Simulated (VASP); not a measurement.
## VCr: single point with PBEsol

Crystal: VCr.

```
V Cr
1.0
     1.43959   -2.06736    0.00000
     1.43959    2.06736    0.00000
     0.00000    0.00000    4.00763
V Cr
1 1
Direct
  0.50000 0.50000 0.50000
  0.00000 0.00000 0.00000
```

* Program: VASP 6.6.1
* Task: single point
* Functional: PBEsol
* Potentials or basis: VASP PAW PBE potentials, release 64 (V_sv, Cr_pv)
* Cutoff: 520 eV
* k mesh: 18 × 18 × 10
* Occupations: gaussian, width 0.1 eV
* Spin: no spin polarisation

The pressure is -0.1 GPa. The band gap on the k mesh is zero (an odd number of electrons rules out a gap without spin polarisation).

Stress tensor (GPa, compression positive):
```
-0.03  0.00  0.00
 0.00 -0.01  0.00
 0.00  0.00 -0.17
```

Levels at points of the mesh, in eV from the Fermi level:
```tsv
k point	band 10	band 11	band 12	band 13	band 14	band 15	band 16	band 17
(0.00, 0.00, 0.00)	-1.69	-0.26	-0.09	0.18	1.66	1.68	2.07	2.51
(0.50, 0.00, 0.00)	-1.67	-1.43	-0.98	-0.74	1.30	2.03	2.33	3.22
(0.50, 0.50, 0.00)	-3.69	-1.76	1.45	2.16	2.61	2.88	3.59	3.76
(0.00, 0.00, 0.50)	-1.11	-0.54	-0.53	-0.02	1.11	1.18	1.60	2.10
(0.50, 0.00, 0.50)	-1.80	-1.60	1.57	1.80	1.81	1.96	2.63	2.94
(0.50, 0.50, 0.50)	-2.20	-2.10	0.06	0.75	0.81	1.74	2.92	4.30
```

Wall time 5.7 min on 1 thread of Intel Xeon 8259CL, on a shared host, peak memory 0.35 GiB.

Caveat: the PAW data sets were made with another functional, which shifts forces and pressure a little; the run has no spin polarisation. Spin polarisation is off, so any magnetic state and its effect on volume and gap are missing.
